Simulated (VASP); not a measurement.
Data:

```yaml
crystal:
  lattice:
    - [0.00000, 3.14254, 3.14254]
    - [3.14254, 0.00000, 3.14254]
    - [3.14254, 3.14254, 0.00000]
  atoms:
    - { symbol: Sn, position: [0.00000, 0.00000, 0.00000] }
    - { symbol: Te, position: [0.50000, 0.50000, 0.50000] }
```

These are PBEsol GGA, VASP's PBE PAW potentials (set 64) (plane waves; VASP) values and carry that method's errors. Numerical set-up: 530 eV cut-off, 7×7×7 Γ-centred mesh, Gaussian smearing of 0.050 eV, potentials Sn_d Te.

Q: Give the elastic stiffness tensor with the ions relaxed (GPa, in the frame of the cell).

A: 
|  | xx | yy | zz | yz | xz | xy |
|---|---|---|---|---|---|---|
| xx | 140 | 0.4 | 0.4 | 0.0 | 0.0 | 0.0 |
| yy | 0.4 | 140 | 0.4 | 0.0 | 0.0 | 0.0 |
| zz | 0.4 | 0.4 | 140 | 0.0 | 0.0 | 0.0 |
| yz | 0.0 | 0.0 | 0.0 | 17.1 | 0.0 | 0.0 |
| xz | 0.0 | 0.0 | 0.0 | 0.0 | 17.1 | 0.0 |
| xy | 0.0 | 0.0 | 0.0 | 0.0 | 0.0 | 17.1 |

Q: Predict the Hill bulk modulus, Hill shear modulus, Young's modulus, Poisson's ratio.

A: 
```
Quantity               Value
------------------  --------
Hill bulk modulus   47.1 GPa
Hill shear modulus  31.4 GPa
Young's modulus     77.1 GPa
Poisson's ratio        0.227
```

Measured: C11 109 GPa (computed value off by +28.5 %), C44 9.7 GPa (computed value off by +77.0 %), as given by Oses et al., (2018), arXiv:1811.08464. The calculation is for a static lattice, while the measured C11, C44 hold thermal and zero-point effects, which are part of the difference.

The compound is SnTe in the rock salt structure, which distorts at low temperature. It was relaxed first.
